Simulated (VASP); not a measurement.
# PW: cell size against the level of theory

How close do the usual functionals, with and without dispersion, come to the cell of PW? The levels: LDA, PBEsol, r2SCAN, r2SCAN + rVV10, r2SCAN + D4, BLYP + D3(BJ) and vdW-DF-cx. The start is a cell from a database of measured crystal structures.

Main program and level: VASP 6.6.1; LDA; plane waves and PAW (P, W), in the first sound run; inputs show where later runs differ.

The experiments to compare with:

For WP, MnP-type orthorhombic (crystals grown by chemical vapour transport, 300 K), “Dimensionality of the superconductivity in the transition metal pnictide WP” (2020, arxiv:2009.07849) gives, by powder X-ray diffraction, Rietveld refinement: lattice constant a (a, Pnma setting) 0.57222 ± 6e-05 nm; lattice constant b (b, Pnma setting) 0.32434 ± 9e-05 nm; lattice constant c (c, Pnma setting) 0.6211 ± 6e-05 nm.

Most raw output is cut from this account.

## 1. The structure

Before any relaxation, the start is as follows. The structure is orthorhombic, space group Pnma (No. 62). The conventional cell has a = 5.717 Å, b = 3.238 Å, c = 6.219 Å, α = 90.00°, β = 90.00°, γ = 90.00°. Nearest to P lie 5 W at 2.36 to 2.51 Å. Nearest to W lie 5 P at 2.36 to 2.51 Å. Farther neighbours are not listed.

Coordinates:

```cif
data_structure
_symmetry_space_group_name_H-M 'P 1'
_symmetry_Int_Tables_number 1
_cell_length_a 5.7170
_cell_length_b 3.2380
_cell_length_c 6.2190
_cell_angle_alpha 90.000
_cell_angle_beta 90.000
_cell_angle_gamma 90.000
_cell_volume 115.12
loop_
_atom_site_label
_atom_site_type_symbol
_atom_site_fract_x
_atom_site_fract_y
_atom_site_fract_z
_atom_site_occupancy
P1 P 0.80000 0.75000 0.62000 1
P2 P 0.20000 0.25000 0.38000 1
P3 P 0.70000 0.25000 0.12000 1
P4 P 0.30000 0.75000 0.88000 1
W5 W 0.00000 0.75000 0.17500 1
W6 W 0.00000 0.25000 0.82500 1
W7 W 0.50000 0.25000 0.67500 1
W8 W 0.50000 0.75000 0.32500 1
```

## 2. Relaxation with LDA

The start need not lie at this functional's minimum. ISIF = 3 frees volume, shape and positions, and EDIFFG sets the threshold on forces and stress at which the search stops. LDA, the lowest rung, knows the local density alone.

Input file INCAR:

```
SYSTEM = PW
PREC = Accurate
ENCUT = 520
EDIFF = 1E-06
NELM = 100
ISMEAR = -1
SIGMA = 0.05
LREAL = .FALSE.
ALGO = Normal
GGA = CA
NBANDS = 30
LASPH = .TRUE.
LORBIT = 11
LWAVE = .FALSE.
LCHARG = .FALSE.
KPAR = 8
IBRION = 2
NSW = 60
ISIF = 3
EDIFFG = -0.01
```

Input file POSCAR:

```
PW
1.0
    5.7170000000      0.0000000000      0.0000000000
    0.0000000000      3.2380000000      0.0000000000
    0.0000000000      0.0000000000      6.2190000000
P W
4 4
Direct
    0.8000000000      0.7500000000      0.6200000000
    0.2000000000      0.2500000000      0.3800000000
    0.7000000000      0.2500000000      0.1200000000
    0.3000000000      0.7500000000      0.8800000000
    0.0000000000      0.7500000000      0.1750000000
    0.0000000000      0.2500000000      0.8250000000
    0.5000000000      0.2500000000      0.6750000000
    0.5000000000      0.7500000000      0.3250000000
```

Input file KPOINTS:

```
Automatic mesh
0
Gamma
4 6 3
0 0 0
```

PAW data sets: P and W (PBE family, release 64).

Command:

```console
$ mpirun -np 8 vasp_std
```

Run time: 3 min. Hardware: 8 MPI ranks of AMD EPYC 7R43, shared host; peak memory 1.8 GiB; 21 min of CPU time.

The k-mesh is coarse for a metal. The PAW data sets were made with PBE, though LDA sets exist; this is a small mismatch. The data set W keeps the semicore shell frozen, which is cheaper and a little less accurate. The run keeps the 8 symmetry operations of its start, so it cannot find a distortion of lower symmetry.

Step by step:

```
step  energy less that of the first step (eV)  largest force (eV/Å)  pressure (GPa)  volume (Å³)
   1                                   0.0000                2.8946           13.74       115.12
   2                                   0.3622                0.9101          -27.15       136.89
   3                                  -0.7362                1.7648           -8.96       124.22
   4                                  -1.6345                1.3695           -3.63       119.79
   5                                  -1.7053                1.7652           -0.51       118.26
   6                                  -2.1998                0.9827            2.07       114.37
   7                                  -2.2101                0.9899            1.42       114.81
   8                                  -2.3429                0.4162           -5.37       116.54
   9                                  -2.3541                0.3649           -4.03       116.16
  10                                  -2.3687                0.4825            5.22       111.85
  11                                  -2.4010                0.3827            0.84       113.77
  12                                  -2.4322                0.2286            0.38       113.77
  13                                  -2.4425                0.2238           -0.02       113.77
  14                                  -2.4578                0.0761           -0.61       113.74
  15                                  -2.4585                0.0481           -0.75       113.73
  16                                  -2.4558                0.0385            1.72       112.68
  17                                  -2.4595                0.0320            0.07       113.37
  18                                  -2.4596                0.0129           -0.03       113.38
  19                                  -2.4596                0.0104           -0.02       113.38
  20                                  -2.4596                0.0103           -0.02       113.38
  21                                  -2.4597                0.0042            0.02       113.36
```

```
conventional cell, symmetrised  before  after  change
                         a (Å)   5.717  5.681  -0.6 %
                         b (Å)   3.238  3.225  -0.4 %
                         c (Å)   6.219  6.187  -0.5 %
              volume (Å³/atom)   14.39  14.17  -1.5 %
```

The atoms that moved most (Å, as changes of fractional coordinates times the final cell):

```
atom      dx     dy      dz  length
  P2  -0.098  0.000   0.336   0.350
  P3  -0.098  0.000  -0.336   0.350
  P4   0.098  0.000   0.336   0.350
  P1   0.098  0.000  -0.336   0.350
  W8  -0.078  0.000  -0.079   0.111
  W5  -0.078  0.000   0.079   0.111
  W6   0.078  0.000  -0.079   0.111
  W7   0.078  0.000   0.079   0.111
```

The relaxed structure:

```xyz
8
Lattice="5.6806 0.0000 0.0000 0.0000 3.2254 0.0000 0.0000 0.0000 6.1873" Properties=species:S:1:pos:R:3 pbc="T T T"
P     4.6422    2.4190    3.4999
P     1.0383    0.8063    2.6874
P     3.8786    0.8063    0.4062
P     1.8020    2.4190    5.7811
W    -0.0777    2.4190    1.1618
W     0.0777    0.8063    5.0255
W     2.9179    0.8063    4.2555
W     2.7626    2.4190    1.9318
```

Numbers from this step:

```yaml
electrons: 44
bands: 30
irreducible_k_points: 24
symmetry_operations: 8
free_energy_toten: -84.8521 eV
energy_at_zero_smearing: -84.8377 eV
fermi_energy: 9.410 eV
pressure: 0.02056 GPa
metallic: yes
scf_cycles_over_all_ionic_steps: 139
```

It ends with a largest force of 0.004 eV/Å and a pressure of 0.02 GPa. The volume lies -1.5 % from that of the database's start, which holds the thermal and zero-point expansion of its experiment. The conventional cell has a = 5.681, b = 3.225 and c = 6.187 Å.

## 3. Relaxation with PBEsol

This step: PBEsol; plane waves and PAW (P, W) (VASP 6.6.1).

PBEsol restores the gradient expansion of exchange and is tuned for the cells of solids.

Edit INCAR of step 2 so:

```diff
@@ -9,3 +9,3 @@
 ALGO = Normal
-GGA = CA
+GGA = PS
 NBANDS = 30
```

POSCAR is that of step 2.

KPOINTS is that of step 2.

Command:

```console
$ mpirun -np 8 vasp_std
```

Wall time 2.9 min (8 MPI ranks); peak memory 2 GiB.

The PAW data sets were made with PBE, which is usual practice but a small mismatch for other functionals.

Relaxation path:

```
step  energy less that of the first step (eV)  largest force (eV/Å)  pressure (GPa)  volume (Å³)
   1                                   0.0000                2.9663           15.77       115.12
   2                                   0.6654                0.9312          -28.67       140.32
   3                                  -0.8159                1.8040           -8.43       124.97
   4                                  -1.6987                1.2636           -4.14       120.95
   5                                  -1.8062                1.7412           -0.64       119.12
   6                                  -2.3063                0.9783            1.51       115.45
   7                                  -2.3076                0.9840            1.28       115.62
   8                                  -2.4502                0.3917           -4.71       117.10
   9                                  -2.4547                0.3630           -3.90       116.87
  10                                  -2.4774                0.4808            4.72       112.73
  11                                  -2.5014                0.3998            0.97       114.43
  12                                  -2.5348                0.2403            0.46       114.42
  13                                  -2.5469                0.2360           -0.04       114.42
  14                                  -2.5617                0.0753           -0.54       114.36
  15                                  -2.5622                0.0470           -0.64       114.35
  16                                  -2.5604                0.0321            1.42       113.46
  17                                  -2.5629                0.0297            0.08       114.04
  18                                  -2.5630                0.0128           -0.01       114.05
  19                                  -2.5631                0.0084            0.00       114.05
```

```
conventional cell, symmetrised  before  after  change
                         a (Å)   5.717  5.686  -0.5 %
                         b (Å)   3.238  3.230  -0.3 %
                         c (Å)   6.219  6.210  -0.1 %
              volume (Å³/atom)   14.39  14.26  -0.9 %
```

The atoms that moved most (Å, as changes of fractional coordinates times the final cell):

```
atom      dx     dy      dz  length
  P2  -0.104  0.000   0.340   0.356
  P4   0.104  0.000   0.340   0.356
  P1   0.104  0.000  -0.340   0.356
  P3  -0.104  0.000  -0.340   0.356
  W5  -0.077  0.000   0.079   0.110
  W8  -0.077  0.000  -0.079   0.110
  W7   0.077  0.000   0.079   0.110
  W6   0.077  0.000  -0.079   0.110
```

Final coordinates:

```
P W
1.0
     5.68629    0.00000    0.00000
     0.00000    3.22950    0.00000
     0.00000    0.00000    6.21029
P W
4 4
Direct
  0.81830 0.75000 0.56519
  0.18170 0.25000 0.43481
  0.68170 0.25000 0.06519
  0.31830 0.75000 0.93481
  0.98644 0.75000 0.18771
  0.01356 0.25000 0.81229
  0.51356 0.25000 0.68771
  0.48644 0.75000 0.31229
```

Numbers from this step:

| Item | Value |
| --- | --- |
| free energy (TOTEN) | -82.2758 eV |
| energy at zero smearing | -82.2617 eV |
| Fermi energy | 9.451 eV |
| pressure | 0.001754 GPa |
| SCF cycles over all ionic steps | 138 |

It ends at 14.26 Å³/atom, -0.9 % from the start, with 0.00 GPa left. The conventional cell has a = 5.686, b = 3.230 and c = 6.210 Å.

## 4. Relaxation with r2SCAN

This step: r2SCAN; plane waves and PAW (P, W) (VASP 6.6.1).

r2SCAN adds the kinetic-energy density, costs more than a GGA and is run with LASPH.

Edit INCAR of step 3 so:

```diff
@@ -9,5 +9,5 @@
 ALGO = Normal
-GGA = PS
+METAGGA = R2SCAN
+LASPH = .TRUE.
 NBANDS = 30
-LASPH = .TRUE.
 LORBIT = 11
```

POSCAR is that of step 3.

KPOINTS is that of step 3.

Command:

```console
$ mpirun -np 8 vasp_std
```

The job ended after 11 min (8 MPI ranks; peak memory 2.3 GiB; 90 min of CPU time).

The steps of the relaxation:

```
step  energy less that of the first step (eV)  largest force (eV/Å)  pressure (GPa)  volume (Å³)
   1                                   0.0000                3.0478           18.93       115.12
   2                                   1.2081                1.0881          -30.59       145.79
   3                                  -0.9473                1.8328           -7.64       126.13
   4                                  -0.9510                1.8890           -6.37       125.44
   5                                  -1.6910                1.1906           -1.83       121.82
   6                                  -1.7947                1.7929            1.78       120.02
   7                                  -2.1996                0.9865           -1.47       119.44
   8                                  -2.2370                1.0050           -2.18       119.22
   9                                  -2.3978                0.5177            0.51       116.94
  10                                  -2.4079                0.4225            1.55       116.24
  11                                  -2.4407                0.2893           -1.66       117.39
  12                                  -2.4414                0.2769           -2.18       117.58
  13                                  -2.4658                0.1382           -0.85       116.86
  14                                  -2.4727                0.1686            0.28       116.27
  15                                  -2.4850                0.1328            0.14       116.21
  16                                  -2.4938                0.1191           -0.06       116.09
  17                                  -2.4955                0.0382           -0.12       116.02
  18                                  -2.4957                0.0413           -0.15       115.98
  19                                  -2.4960                0.0206            0.19       115.81
  20                                  -2.4960                0.0206            0.19       115.81
  21                                  -2.4961                0.0040           -0.04       115.88
```

```
conventional cell, symmetrised  before  after  change
                         a (Å)   5.717  5.730  +0.2 %
                         b (Å)   3.238  3.268  +0.9 %
                         c (Å)   6.219  6.187  -0.5 %
              volume (Å³/atom)   14.39  14.49  +0.7 %
```

The atoms that moved most (Å, as changes of fractional coordinates times the final cell):

```
atom      dx     dy      dz  length
  P2  -0.084  0.000   0.323   0.334
  P4   0.084  0.000   0.323   0.334
  P3  -0.084  0.000  -0.323   0.334
  P1   0.084  0.000  -0.323   0.334
  W5  -0.080  0.000   0.075   0.110
  W7   0.080  0.000   0.075   0.110
  W6   0.080  0.000  -0.075   0.110
  W8  -0.080  0.000  -0.075   0.110
```

The relaxed structure:

```xyz
8
Lattice="5.7305 0.0000 0.0000 0.0000 3.2684 0.0000 0.0000 0.0000 6.1872" Properties=species:S:1:pos:R:3 pbc="T T T"
P     4.6679    2.4513    3.5130
P     1.0626    0.8171    2.6743
P     3.9278    0.8171    0.4194
P     1.8027    2.4513    5.7679
W    -0.0800    2.4513    1.1577
W     0.0800    0.8171    5.0296
W     2.9453    0.8171    4.2513
W     2.7852    2.4513    1.9359
```

It ends at 14.49 Å³/atom, +0.7 % from the start, with -0.04 GPa left. The conventional cell has a = 5.730, b = 3.268 and c = 6.187 Å.

## 5. Relaxation with r2SCAN + rVV10

This step: r2SCAN with rVV10; plane waves and PAW (P, W) (VASP 6.6.1).

LUSE_VDW switches on a nonlocal correlation term for dispersion.

Edit INCAR of step 4 so:

```diff
@@ -10,2 +10,6 @@
 METAGGA = R2SCAN
+LUSE_VDW = .TRUE.
+IVDW_NL = 2
+BPARAM = 11.95
+CPARAM = 0.0093
 LASPH = .TRUE.
```

POSCAR is that of step 4.

KPOINTS is that of step 4.

Command:

```console
$ mpirun -np 8 vasp_std
```

It took 28 min on 8 MPI ranks; peak memory 3.7 GiB.

The steps of the relaxation:

```
step  energy less that of the first step (eV)  largest force (eV/Å)  pressure (GPa)  volume (Å³)
   1                                   0.0000                3.0645           18.05       115.12
   2                                   1.0705                1.0320          -30.50       144.25
   3                                  -0.9161                1.8486           -8.00       125.78
   4                                  -0.9194                1.9039           -6.80       125.14
   5                                  -1.7071                1.2552           -1.99       121.29
   6                                  -1.8124                1.8427            1.74       119.42
   7                                  -2.2300                1.0339           -1.13       118.62
   8                                  -2.2574                1.0490           -1.56       118.37
   9                                  -2.4235                0.4999           -0.30       116.80
  10                                  -2.4365                0.4072            0.38       116.23
  11                                  -2.4705                0.2747           -0.39       116.38
  12                                  -2.4858                0.1463           -1.30       116.57
  13                                  -2.5048                0.2041            1.16       115.32
  14                                  -2.5052                0.2246            1.54       115.13
  15                                  -2.5200                0.1372            0.18       115.44
  16                                  -2.5205                0.1261           -0.13       115.51
  17                                  -2.5218                0.0506           -0.01       115.41
  18                                  -2.5220                0.0277            0.07       115.35
  19                                  -2.5221                0.0189           -0.06       115.40
  20                                  -2.5222                0.0134           -0.16       115.43
  21                                  -2.5222                0.0042            0.03       115.35
```

```
conventional cell, symmetrised  before  after  change
                         a (Å)   5.717  5.718  +0.0 %
                         b (Å)   3.238  3.260  +0.7 %
                         c (Å)   6.219  6.187  -0.5 %
              volume (Å³/atom)   14.39  14.42  +0.2 %
```

The atoms that moved most (Å, as changes of fractional coordinates times the final cell):

```
atom      dx     dy      dz  length
  P4   0.089  0.000   0.326   0.338
  P1   0.089  0.000  -0.326   0.338
  P2  -0.089  0.000   0.326   0.338
  P3  -0.089  0.000  -0.326   0.338
  W5  -0.080  0.000   0.075   0.109
  W8  -0.080  0.000  -0.075   0.109
  W7   0.080  0.000   0.075   0.109
  W6   0.080  0.000  -0.075   0.109
```

The relaxed structure:

```xyz
8
Lattice="5.7181 0.0000 0.0000 0.0000 3.2602 0.0000 0.0000 0.0000 6.1875" Properties=species:S:1:pos:R:3 pbc="T T T"
P     4.6633    2.4451    3.5106
P     1.0548    0.8150    2.6769
P     3.9139    0.8150    0.4168
P     1.8042    2.4451    5.7707
W    -0.0797    2.4451    1.1577
W     0.0797    0.8150    5.0298
W     2.9387    0.8150    4.2514
W     2.7794    2.4451    1.9361
```

It ends at 14.42 Å³/atom, +0.2 % from the start, with 0.03 GPa left. The conventional cell has a = 5.718, b = 3.260 and c = 6.187 Å. Against plain r2SCAN, the dispersion term moves a by -0.2 %, b by -0.3 % and c by +0.0 %.

## 6. Relaxation with r2SCAN + D4

This step: r2SCAN with D4; plane waves and PAW (P, W) (VASP 6.6.1).

A dispersion term adds the long-range attraction that semilocal functionals lack. D4 lets the coefficients depend on atomic charges too.

Edit INCAR of step 5 so:

```diff
@@ -10,6 +10,7 @@
 METAGGA = R2SCAN
-LUSE_VDW = .TRUE.
-IVDW_NL = 2
-BPARAM = 11.95
-CPARAM = 0.0093
+IVDW = 13
+VDW_S6 = 1
+VDW_S8 = 0.6018749
+VDW_A1 = 0.51559235
+VDW_A2 = 5.77342911
 LASPH = .TRUE.
```

POSCAR is that of step 5.

KPOINTS is that of step 5.

Command:

```console
$ mpirun -np 8 vasp_std
```

Wall time 14 min (8 MPI ranks); peak memory 2.1 GiB.

[end of part 1 of 2]

[Lines on the potential files, build, host, timing and source positions are cut from VASP's logs without a mark.]

[Logs are printed without paths, hosts, clocks, repeated set-up lines and the standing remarks that a program may print on its own settings, such as how far it seeks lower states.]

[Hosts, paths, dates, database ids (printed as entryN), source tags and the programs' standing remarks are cut or masked in the printed files.]

[A measured line is paired with the nearest computed mode of its activity, which favours agreement.]

[In band tables of VASP the shares of atoms and orbitals are scaled to a sum of 1 inside the atoms' spheres.]
